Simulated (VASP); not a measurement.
# LaOs2: cell size against the level of theory, part 3 of 3

How close do the usual functionals, with and without dispersion, come to the cell of LaOs2? The start is a cell from a database of measured crystal structures.

VASP 6.6.1, plane waves and PAW; the level of theory is named at each step.

Still holding for the runs below: The k-mesh is coarse for a metal.

So far. Step 3 (Relaxation with LDA): It ends at 18.54 Å³/atom, -4.2 % from the start, with -0.05 GPa left. The conventional cell has a = 7.634 Å. Step 4 (Relaxation with PBE): It ends at 19.42 Å³/atom, +0.4 % from the start, with 0.00 GPa left. The conventional cell has a = 7.754 Å.

### Step 5. Relaxation with r2SCAN (continued)

Level of this step: r2SCAN; plane waves and PAW (La, Os) (VASP).

Relaxation path:

```
step  energy less that of the first step (eV)  largest force (eV/Å)  pressure (GPa)  volume (Å³)
   1                                   0.0000                0.0000           -1.24       116.06
   2                                   0.0136                0.0000            3.10       113.57
   3                                  -0.0029                0.0000            0.00       115.31
```

```csv
"conventional cell, symmetrised",before,after,change
a (Å),7.743,7.726,-0.2 %
b (Å),7.743,7.726,-0.2 %
c (Å),7.743,7.726,-0.2 %
volume (Å³/atom),19.34,19.22,-0.6 %
```

The relaxed structure:

```
La Os
1.0
     0.00000    3.86318    3.86318
     3.86318    0.00000    3.86318
     3.86318    3.86318    0.00000
La Os
2 4
Cartesian
  0.0000 0.0000 0.0000
  1.9316 1.9316 1.9316
  4.8290 4.8290 4.8290
  4.8290 2.8974 2.8974
  2.8974 2.8974 4.8290
  2.8974 4.8290 2.8974
```

It ends at 19.22 Å³/atom, -0.6 % from the start, with 0.00 GPa left. The conventional cell has a = 7.726 Å.

### Step 6. Relaxation with PBEsol + D3(BJ)

This step: PBEsol with D3(BJ); plane waves and PAW (La, Os) (VASP 6.6.1).

A dispersion term adds the long-range attraction that semilocal functionals lack. D3 with Becke-Johnson damping keeps a finite attraction at short range.

Input file INCAR:

```
SYSTEM = LaOs2
PREC = Accurate
ENCUT = 520
EDIFF = 1E-06
NELM = 100
ISMEAR = -1
SIGMA = 0.05
LREAL = .FALSE.
ALGO = Normal
GGA = PS
IVDW = 12
NBANDS = 33
LASPH = .TRUE.
LORBIT = 11
LWAVE = .FALSE.
LCHARG = .FALSE.
KPAR = 2
IBRION = 2
NSW = 60
ISIF = 3
EDIFFG = -0.01
```

Input file POSCAR:

```
LaOs2
1.0
    0.0000000000      3.8715000000      3.8715000000
    3.8715000000      0.0000000000      3.8715000000
    3.8715000000      3.8715000000      0.0000000000
La Os
2 4
Direct
    0.0000000000      0.0000000000      0.0000000000
    0.2500000000      0.2500000000      0.2500000000
    0.6250000000      0.6250000000      0.6250000000
    0.1250000000      0.6250000000      0.6250000000
    0.6250000000      0.6250000000      0.1250000000
    0.6250000000      0.1250000000      0.6250000000
```

Input file KPOINTS:

```
Automatic mesh
0
Gamma
5 5 5
0 0 0
```

Potentials, in the order of the species: La and Os (PBE family, release 64).

On the command line:

```bash
$ mpirun -np 2 vasp_std
```

The program printed:

```text
[banner, memory and clock lines left out]
running    2 mpi-ranks, on    1 nodes
[...]
[... a notice as in an earlier step ...]

 LDA part: xc-table for (Slater+PW92), standard interpolation
 POSCAR, INCAR and KPOINTS ok, starting setup
[...]
entering main loop
       N       E                     dE             d eps       ncg     rms          rms(c)
[... 18 cycles as in an earlier step ...]
   1 F= -.63355644E+02 E0= -.63323144E+02  d E =-.633556E+02
[... from here on, the cycles between the ionic steps are left out ...]
   2 F= -.61918306E+02 E0= -.61879706E+02  d E =0.143734E+01
   3 F= -.63595788E+02 E0= -.63562001E+02  d E =-.240143E+00
   4 F= -.63596566E+02 E0= -.63562664E+02  d E =-.240922E+00
   5 F= -.63596555E+02 E0= -.63562604E+02  d E =-.240911E+00
   6 F= -.63596426E+02 E0= -.63562561E+02  d E =0.129515E-03
   7 F= -.63596587E+02 E0= -.63562662E+02  d E =-.319512E-04
[...]
reached required accuracy - stopping structural energy minimisation
```

Run time: 2 min. Hardware: 2 MPI ranks of AMD EPYC 9R45, shared host; peak memory 0.56 GiB; 3.8 min of CPU time.

Parts of OUTCAR (step 6):

```text
 Edisp (eV)   -3.94865

 Edisp (eV)   -3.95448

  Total       0.00536     0.00536     0.00536     0.00000     0.00000     0.00000
  in kB       0.07842     0.07842     0.07842     0.00000     0.00000     0.00000
  external pressure =        0.08 kB  Pullay stress =        0.00 kB

 POSITION                                       TOTAL-FORCE (eV/Angst)
 -----------------------------------------------------------------------------------
      0.00000      0.00000      0.00000         0.000000      0.000000      0.000000
      1.89847      1.89847      1.89847        -0.000000     -0.000000     -0.000000
      4.74617      4.74617      4.74617        -0.000000      0.000000     -0.000000
      4.74617      2.84770      2.84770        -0.000000      0.000000     -0.000000
      2.84770      2.84770      4.74617        -0.000000      0.000000     -0.000000
      2.84770      4.74617      2.84770        -0.000000      0.000000     -0.000000
 -----------------------------------------------------------------------------------
    total drift:                                0.000000      0.000000      0.000000

  FREE ENERGIE OF THE ION-ELECTRON SYSTEM (eV)
  ---------------------------------------------------
  free  energy   TOTEN  =       -63.5965870657 eV

  energy  without entropy=      -63.5287372733  energy(sigma->0) =      -63.56266217

[... 2 parts as in an earlier step ...]

[... 2 further parts left out ...]
[key lines of the parts left out:]
E-fermi :   9.5802
```

Dispersion corrections of this kind ignore metallic screening and tend to overbind metals.

It ends at 18.25 Å³/atom, -5.7 % from the start, with 0.01 GPa left. The conventional cell has a = 7.594 Å. Against plain PBEsol, the dispersion term moves a by -0.9 %.

### Step 7. The cells as a table

This step: relaxed cells at several levels; plane waves and PAW (VASP 6.6.1).

Derived from the runs above.

Lengths are those of the conventional cell; cost is the wall time of each run, as given at its step, times its ranks, without the set-up around it. Results by level, by row:

```
          level  volume (Å³/atom)  change from the start (%)  a (Å)  cost (core minutes)
         PBEsol             18.75                       -3.1  7.663                  2.5
            LDA             18.54                       -4.2  7.634                 2.27
            PBE             19.42                        0.4  7.754                    2
         r2SCAN             19.22                       -0.6  7.726                 7.43
PBEsol + D3(BJ)             18.25                       -5.7  7.594                    4
```

### Step 8. What came out

```
volume, PBEsol          : 18.75 Å³/atom
volume, LDA             : 18.54 Å³/atom
volume, PBE             : 19.42 Å³/atom
volume, r2SCAN          : 19.22 Å³/atom
volume, PBEsol + D3(BJ) : 18.25 Å³/atom
```

For LaOs2 the levels give volumes between 18.25 Å³/atom (PBEsol + D3(BJ)) and 19.42 Å³/atom (PBE), a spread of 6.4 %, while the cost of the finished runs spans a factor of 3.7. Against the volume of the start, a cell from experiment, PBE comes nearest (+0.4 %) and PBEsol + D3(BJ) lies farthest (-5.7 %); thermal expansion is in that cell alone. Within 2 % of it: PBE and r2SCAN. The costs hold the number of ionic steps as well as the price of the functional. Adding D3(BJ) to PBEsol changes the volume by -2.7 % (a by -0.9 %). Pairwise corrections of the D and TS kind ignore the screening in a metal, so they may overbind here. Within 0.02 Å all end in space group Fd-3m; the runs can't lower the symmetry of the start. The k-sampling is coarse for a metal, so the Fermi level, pressures and the shape of the cell carry errors. Spin-orbit coupling is left out. Each is a single relaxation on the plane waves of the start cell, so larger changes of volume carry a basis-set error that was not tested here. Zero-point and thermal expansion are not included.

[Lines on the potential files, build, host, timing and source positions are cut from VASP's logs without a mark.]

[Logs are printed without paths, hosts, clocks, repeated set-up lines and the standing remarks that a program may print on its own settings, such as how far it seeks lower states.]

[Hosts, paths, dates, database ids (printed as entryN), source tags and the programs' standing remarks are cut or masked in the printed files.]

[A measured line is paired with the nearest computed mode of its activity, which favours agreement.]

[In band tables of VASP the shares of atoms and orbitals are scaled to a sum of 1 inside the atoms' spheres.]
